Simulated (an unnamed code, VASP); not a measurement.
# SnS2: VASP beside the unnamed code

Aim: how closely do two programs agree when they are given the same cell, functional and k mesh? The cell is taken from a series of runs on this material, whose earlier steps may have relaxed, scaled, displaced or heated it; both programs get it as it stands.

Calculated with the unnamed code; plane waves, with VASP 6.6.1 beside it; HSE06.

### 1. The structure

Symmetry: P-3m1, No. 164, trigonal system. The conventional cell has a = 3.780 Å, b = 3.780 Å, c = 5.626 Å, α = 90.00°, β = 90.00°, γ = 120.00°. Sn has 6 S at 2.61 Å nearest. Nearest to S lie 3 Sn at 2.61 Å. Farther neighbours and most contacts between anions are not listed.

Structure file:

```cif
data_structure
_symmetry_space_group_name_H-M 'P-3m1'
_symmetry_Int_Tables_number 164
_cell_length_a 3.7797
_cell_length_b 3.7797
_cell_length_c 5.6256
_cell_angle_alpha 90.000
_cell_angle_beta 90.000
_cell_angle_gamma 120.000
_cell_volume 69.60
loop_
_atom_site_label
_atom_site_type_symbol
_atom_site_symmetry_multiplicity
_atom_site_Wyckoff_symbol
_atom_site_fract_x
_atom_site_fract_y
_atom_site_fract_z
_atom_site_occupancy
Sn1 Sn 1 a 0.00000 0.00000 0.00000 1
S1 S 2 d 0.66667 0.33333 0.74427 1
```

### 2. The unnamed code: single point, HSE06

The unnamed code runs on its PAW soft_1 files.

A single point takes one fixed geometry, so differences don't come from the geometry; what else differs is listed under the comparison.

The input, input.yaml:

```yaml
crystal:
  lattice:
    - [3.77967152, 0.0, 0.0]
    - [-1.88983576, 3.2732915543, 0.0]
    - [0.0, 0.0, 5.625575906]
  atoms:
    - { symbol: Sn, position: [0.0, 0.0, 0.0] }
    - { symbol: S, position: [0.6666666667, 0.3333333333, 0.7442712239] }
    - { symbol: S, position: [0.3333333333, 0.6666666667, 0.2557287761] }
kpoints:
  mp_grid: { grid: [6, 6, 3] }
scf:
  occupations: { method: fermi_dirac, width: 0.02 }
hamiltonian:
  xc: hse06
  pseudopotentials: { kind: paw, paw: { folder: soft_1 } }
basis:
  ecutwfc: 600
output:
  forces: true
  stress: true
```

On the command line:

```sh
$ dft run input.yaml --threads 4 --pin off --max-ram 18432MiB --backend cpu --events-out ev --progress --plain --runs-dir out
```

Numbers of over 12 decimals in the logs are rounded to 6 here.

Log:

```text
Warning: output.stress: scf.convergence.dr2_threshold = 1e-7 eV (the SCF's general default) is looser than the 3e-10 eV advised for a printed stress (1e-10 eV for each atom of the cell: 3). What an SCF threshold leaves in a stress goes as its square root, and in the free energy as the threshold itself, and one threshold admits the most on a small cell: [figures from the program's tests cut] Set scf.convergence.dr2_threshold to 3e-10 eV or tighter. The threshold is an SCF's pass mark: one that does not reach it within its budget of iterations ends unconverged, or closes short of it on a stop that the run arms, and scf.convergence.dr2_threshold's page says what that costs each kind of run
Warning: output.stress: scf.exx.energy_threshold = 1e-6 eV is looser than the 3e-8 eV advised for a stress under a hybrid functional (1e-8 eV for each atom of the cell: 3). Every SCF of the exchange loop can meet its threshold on dr2 while the loop round them stops early: no threshold on dr2 bounds what that leaves in the stress. Set scf.exx.energy_threshold to 3e-8 eV or tighter. The threshold is the loop's pass mark: a loop that does not reach it within its budget of cycles ends unconverged, and scf.exx.energy_threshold's page has the law
Engine: dft, aarch64-unknown-linux-gnu
Pseudopotentials: kind: paw
Pseudopotential: Sn, paw, valence charge 14, recommended cutoff 420 eV (normal), soft_1/Sn.paw
Pseudopotential: S, paw, valence charge 6, recommended cutoff 420 eV (normal), soft_1/S.paw
Functional definition: HSE06
  parameter a = 0.25
  parameter omega = 0.11/bohr
  exchange = pbe_x - a*pbe_x_sr(omega) + a*exact_x_sr(omega)
  correlation = pbe_c
Crystal: 3 atoms, lattice volume = 69.599 Å³
Basis set: ecut = 600 eV, 2333 PW (Γ), exchange–correlation on 64×64×90 points (8 copies of the dense FFT grid, shifted against one another)
Bands: 17, of which v1, the nominal top of the filled ones, is band 13 counted from 1 (12 counted from 0)
Symmetry: 12 space group operations
Space group: P-3m1 (ITA 164), of the structure as read, at distance tolerance 4.1e-5 Å
k-points: 17 of 108
Non-local potential: Sn, projectors of the file, l = 0: 2, l = 1: 2, l = 2: 2, l = 3: 1
Non-local potential: S, projectors of the file, l = 0: 2, l = 1: 2, l = 2: 1
PAW form: soft (Blöchl's): semilocal exchange-correlation on the pseudo side does not see the compensation charge
PAW frozen core: Sn, regenerated for the run's functional, and the local potential with it (the file was generated under x = pbe(κ = 0.804, μ = 0.219515), c = pbe(β = 0.066725))
PAW frozen core: S, regenerated for the run's functional, and the local potential with it (the file was generated under x = pbe(κ = 0.804, μ = 0.219515), c = pbe(β = 0.066725))
PAW one-centre angular grid: Sn, 590 points (default); XC on 64 Gauss nodes
PAW one-centre angular grid: S, 110 points (default); XC on 64 Gauss nodes
Initial density: superposition of atomic densities (chi_scale 0.1, normalization cell, long waves kept (reshape's long-wave potential 0.06 eV rms))
Initial wavefunctions: pseudopotential atomic-orbital guess
Functional: x = pbe(κ = 0.804, μ = 0.219515), c = pbe(β = 0.066725), warm-up for x = pbe(κ = 0.804, μ = 0.219515) + 0.25 (exact − pbe) at short range (hse, ω = 0.207870 Å⁻¹), c = pbe(β = 0.066725); HSE06 as pw.x's `hse` composes it (authors' and Libxc's form: `xc: wpbeh`)
SCF iter   1: F=—  HF=-7829.569372 eV  |F-HF|=—  |Δ(HF+E_count)|=         —  Δρ=3.12e-2  dr2=6.82e-1  ethr=1.00e-1  ⟨swp⟩=4.6  Hψ=830  notcnv=0
preconditioner: auto → none  [insulator: Δε(μ)=0.891 eV  Ē_g=15.994 eV  σ=0.020 eV  W_gap=1.00  n_scr=22 (ndim 8)  ℏωp=22.7 eV  f_vac=0.003  D(μ)=0.00/eV (n_scr^D=0)]
SCF iter   2: F=—  HF=-7829.468796 eV  |F-HF|=—  |Δ(HF+E_count)|=   1.01e-1  Δρ=1.38e-2  dr2=1.17e-1  ethr=2.62e-3  ⟨swp⟩=4.5  Hψ=817  notcnv=0  defer=3
SCF iter   3: F=—  HF=-7829.461360 eV  |F-HF|=—  |Δ(HF+E_count)|=   7.44e-3  Δρ=5.46e-3  dr2=2.23e-2  ethr=4.49e-4  ⟨swp⟩=4.0  Hψ=744  notcnv=0  defer=2
iter 4 solved again at ethr=2.09e-6 eV; its pass at ethr=8.57e-5 eV (dr2=5.44e-4 eV) is discarded
SCF iter   4: F=—  HF=-7829.459097 eV  |F-HF|=—  |Δ(HF+E_count)|=   2.26e-3  Δρ=9.56e-4  dr2=5.88e-4  ethr=2.09e-6  ⟨swp⟩=4.1  Hψ=1541  notcnv=0  defer=2
SCF iter   5: F=-7829.459114 eV  HF=-7829.459114 eV  |F-HF|=2.75e-7  |Δ(HF+E_count)|=   1.67e-5  Δρ=1.34e-4  dr2=1.49e-5  ethr=2.09e-6  ⟨swp⟩=3.1  Hψ=631  notcnv=0  defer=2
SCF 1 stopped early in 5 iterations: F = -7829.459114 eV  dr2 = 1.49e-5
  greatest PAW one-centre occupation: 0.993 electrons in one spin orbital (limit 2), on the Sn atom at site 0 (counted from 0), in its partial waves of l = 2
Initial density: handed on by an earlier stage of this run
Initial wavefunctions: those handed on with the density
Functional: x = pbe(κ = 0.804, μ = 0.219515) + 0.25 (exact − pbe) at short range (hse, ω = 0.207870 Å⁻¹), c = pbe(β = 0.066725); HSE06 as pw.x's `hse` composes it (authors' and Libxc's form: `xc: wpbeh`)
Exchange kernel: α = 0.2500, screened, ω = 0.2079 Å⁻¹, Wigner–Seitz truncation, v(0) = 1043.9190 eV·Å³, q-mesh 6×6×3, nearest image of the exchange supercell L = 16.88 Å, pair-density grid 24×24×30, without the augmentation charges, whose exchange is taken in its separable form by FFT convolution over the k-point mesh (sized by the pseudopotential files, 27×27×45 at the most), smooth part of the exact exchange by density-matrix convolution
Frozen-core exchange: fock
SCF iter   1: F=—  HF=-7834.621361 eV  |F-HF|=—  |Δ(HF+E_count)|=         —  Δρ=5.29e-3  dr2=1.76e-2  ethr=5.71e-7  ⟨swp⟩=10.1  Hψ=1721  notcnv=0
preconditioner: auto → none  [insulator: Δε(μ)=1.758 eV  Ē_g=11.172 eV  σ=0.020 eV  W_gap=1.00  n_scr=22 (ndim 8)  ℏωp=17.8 eV  f_vac=0.017  D(μ)=0.00/eV (n_scr^D=0)]
SCF iter   2: F=—  HF=-7834.615760 eV  |F-HF|=—  |Δ(HF+E_count)|=   5.60e-3  Δρ=1.25e-3  dr2=2.37e-3  ethr=5.71e-7  ⟨swp⟩=4.9  Hψ=1053  notcnv=0
SCF iter   3: F=—  HF=-7834.625158 eV  |F-HF|=—  |Δ(HF+E_count)|=   9.40e-3  Δρ=9.56e-4  dr2=4.07e-4  ethr=5.71e-7  ⟨swp⟩=4.7  Hψ=1128  notcnv=0
SCF iter   4: F=—  HF=-7834.625025 eV  |F-HF|=—  |Δ(HF+E_count)|=   1.33e-4  Δρ=1.03e-4  dr2=2.96e-5  ethr=5.71e-7  ⟨swp⟩=3.0  Hψ=605  notcnv=0
SCF iter   5: F=—  HF=-7834.625215 eV  |F-HF|=—  |Δ(HF+E_count)|=   1.90e-4  Δρ=1.23e-4  dr2=8.71e-6  ethr=2.15e-8  ⟨swp⟩=4.8  Hψ=1015  notcnv=0
SCF iter   6: F=-7834.625212 eV  HF=-7834.625212 eV  |F-HF|=1.15e-8  |Δ(HF+E_count)|=   2.67e-6  Δρ=8.69e-6  dr2=6.70e-7  ethr=2.15e-8  ⟨swp⟩=3.0  Hψ=594  notcnv=0
SCF 2 stopped early in 6 iterations: F = -7834.625212 eV  dr2 = 6.70e-7
  Residual-converged pass: ⟨swp⟩=4.9  Hψ=890  notcnv=0  max |occ|·‖R‖ = 6.6e-6 eV (tolerance 6.7e-6 eV)  dr2=6.64e-7  dr2_onsite=2.62e-9  max |Δocc| = 0.0e0
  greatest PAW one-centre occupation: 0.994 electrons in one spin orbital (limit 2), on the Sn atom at site 0 (counted from 0), in its partial waves of l = 2
hybrid outer 1: dexx = +1.098e-2 eV, tail = 2.21e-5 eV
Exchange kernel: α = 0.2500, screened, ω = 0.2079 Å⁻¹, Wigner–Seitz truncation, v(0) = 1043.9190 eV·Å³, q-mesh 6×6×3, nearest image of the exchange supercell L = 16.88 Å, pair-density grid 24×24×30, without the augmentation charges, whose exchange is taken in its separable form by FFT convolution over the k-point mesh (sized by the pseudopotential files, 27×27×45 at the most), smooth part of the exact exchange by density-matrix convolution
Frozen-core exchange: fock
SCF iter   1: F=—  HF=-7834.624874 eV  |F-HF|=—  |Δ(HF+E_count)|=         —  Δρ=4.53e-5  dr2=1.31e-6  ethr=4.25e-7  ⟨swp⟩=5.3  Hψ=724  notcnv=0
preconditioner: auto → none  [insulator: Δε(μ)=1.785 eV  Ē_g=11.176 eV  σ=0.020 eV  W_gap=1.00  n_scr=22 (ndim 8)  ℏωp=17.8 eV  f_vac=0.018  D(μ)=0.00/eV (n_scr^D=0)]
SCF iter   2: F=—  HF=-7834.624874 eV  |F-HF|=—  |Δ(HF+E_count)|=   1.67e-7  Δρ=1.64e-5  dr2=1.88e-7  ethr=4.30e-9  ⟨swp⟩=3.1  Hψ=690  notcnv=0
SCF iter   3: F=—  HF=-7834.624875 eV  |F-HF|=—  |Δ(HF+E_count)|=   5.96e-7  Δρ=8.34e-6  dr2=6.01e-8  ethr=4.46e-10  ⟨swp⟩=4.5  Hψ=921  notcnv=0  defer=3
SCF iter   4: F=—  HF=-7834.624875 eV  |F-HF|=—  |Δ(HF+E_count)|=   1.60e-8  Δρ=1.46e-6  dr2=2.23e-9  ethr=2.15e-10  ⟨swp⟩=2.9  Hψ=571  notcnv=0
SCF iter   5: F=-7834.624875 eV  HF=-7834.624875 eV  |F-HF|=5.28e-10  |Δ(HF+E_count)|=   1.26e-8  Δρ=1.10e-6  dr2=8.84e-10  ethr=4.57e-12  ⟨swp⟩=4.8  Hψ=1005  notcnv=0  defer=3
SCF 3 converged in 5 iterations: F = -7834.624875 eV  dr2 = 8.84e-10
  Residual-converged pass: ⟨swp⟩=3.1  Hψ=634  notcnv=0  max |occ|·‖R‖ = 5.3e-7 eV (tolerance 5.4e-7 eV)  dr2=8.86e-10  dr2_onsite=3.85e-11  max |Δocc| = 0.0e0
hybrid outer 2: dexx = +5.941e-7 eV, tail = 9.87e-9 eV, Δε = 2.97e-3 eV (about 7.31e-5 eV left of the loop's levels), ΔF = 2.89e-3 eV/Å (tail 4.25e-4)
hybrid SCF converged: 2 outer / 11 inner (+5 warm-up), last move |dexx| = 5.94e-7 eV, tail = 9.87e-9 eV
Stability not checked: this state was not tested for a lower state beside it, because the functional holds exact exchange (a hybrid, or Hartree-Fock), whose exchange loop this test does not read (fock_operator; see scf.lower_state_search)
Free energy (F): -7834.624875 eV
Frozen-core exchange: fock
Harris-Foulkes:  -7834.624875 eV  (|F-HF|=5.28e-10)
Internal energy: -7834.624875 eV  (E = F + TS)
E sigma→0 (E₀):  -7834.624875 eV
Fermi energy:    6.956249 eV
--- Per-component energies (eV) ---
  E_band       = -166.107482
  E_kinetic    = 375.996551
  E_local      = -1668.636646  (includes V_loc(G=0)·N_el)
  E_nonlocal   = 210.870625
  E_hartree    = 773.405086
  E_xc         = -242.464653
  E_vxc        = -195.806482  (∫ρ·V_xc dr)
  E_exx        = -58.865855  (= α·E_x^exact, valence–valence)
  E_paw        = -5594.592707  (= ΣΔE_a)
  E_vpaw       = -317.610068  (= ΣTr[D̂ρ^β])
  E_aug_tail   = 0.000045  (compensation charges beyond the density's cutoff)
  E_ewald      = -1630.409501
  E_core_change = 0.072179  (= ΣΔE_core)
  E_smearing   = -0.000000  (= −TS)
  E_closure    = -0.000000  (closes the sum)
  Σ components = -7834.624875   (vs F -7834.624875, Δ=0.00e0)
--- Forces (eV/Å), atoms counted from 1 ---
  atom   1  Sn     0.00000000    -0.00000000     0.00000000
  atom   2  S      0.00000000    -0.00000000     0.51206842
  atom   3  S      0.00000000     0.00000000    -0.51206842
  max |Σ_I F_I| component: 1.36e-31 eV/Å
--- Stress (GPa, compression-positive) ---
       -5.056587       0.000000       0.000000
        0.000000      -5.056587       0.000000
       -0.000000       0.000000      -0.462198
  P = ⅓ Tr σ = -3.5251 GPa (-35.251 kbar)
--- Band table (eV; the first three rows and the last of 17) ---
  k-point 0: bands = [... 9 lower, 4.8302, 5.0639, 5.0639, 6.0718, 7.8575]
  k-point 1: bands = [... 9 lower, 4.7127, 4.7127, 5.2433, 5.2433, 8.9269]
  k-point 2: bands = [... 9 lower, 3.9792, 4.1980, 5.4574, 5.9370, 9.0084]
  k-point 16: bands = [... 9 lower, 1.5197, 2.1324, 5.2747, 5.2747, 9.3394]
  guard bands above this table: 3 of the run's 17 bands. The solve was not asked for them (output.publish_guard_bands: true or output.eigenvalues: true publishes all)
```

Together with a second run for the bands (not shown), it took 14 min on 4 threads of Arm Neoverse N1, shared host.

The column dr2 measures how far the density is from self-consistency, as an energy; F and HF (Harris–Foulkes) agree once it is small.

The run ends at a pressure of -3.53 GPa, with forces up to 0.51 eV/Å.

(Part 1 of 2 ends here.)

[Lines on the potential files, build, host, timing and source positions are cut from VASP's logs without a mark.]

[Logs are printed without paths, hosts, clocks, repeated set-up lines and the standing remarks that a program may print on its own settings, such as how far it seeks lower states.]

[Hosts, paths, dates, database ids (printed as entryN), source tags and the programs' standing remarks are cut or masked in the printed files.]

[VASP runs that did not converge can be left out without a line of their own.]
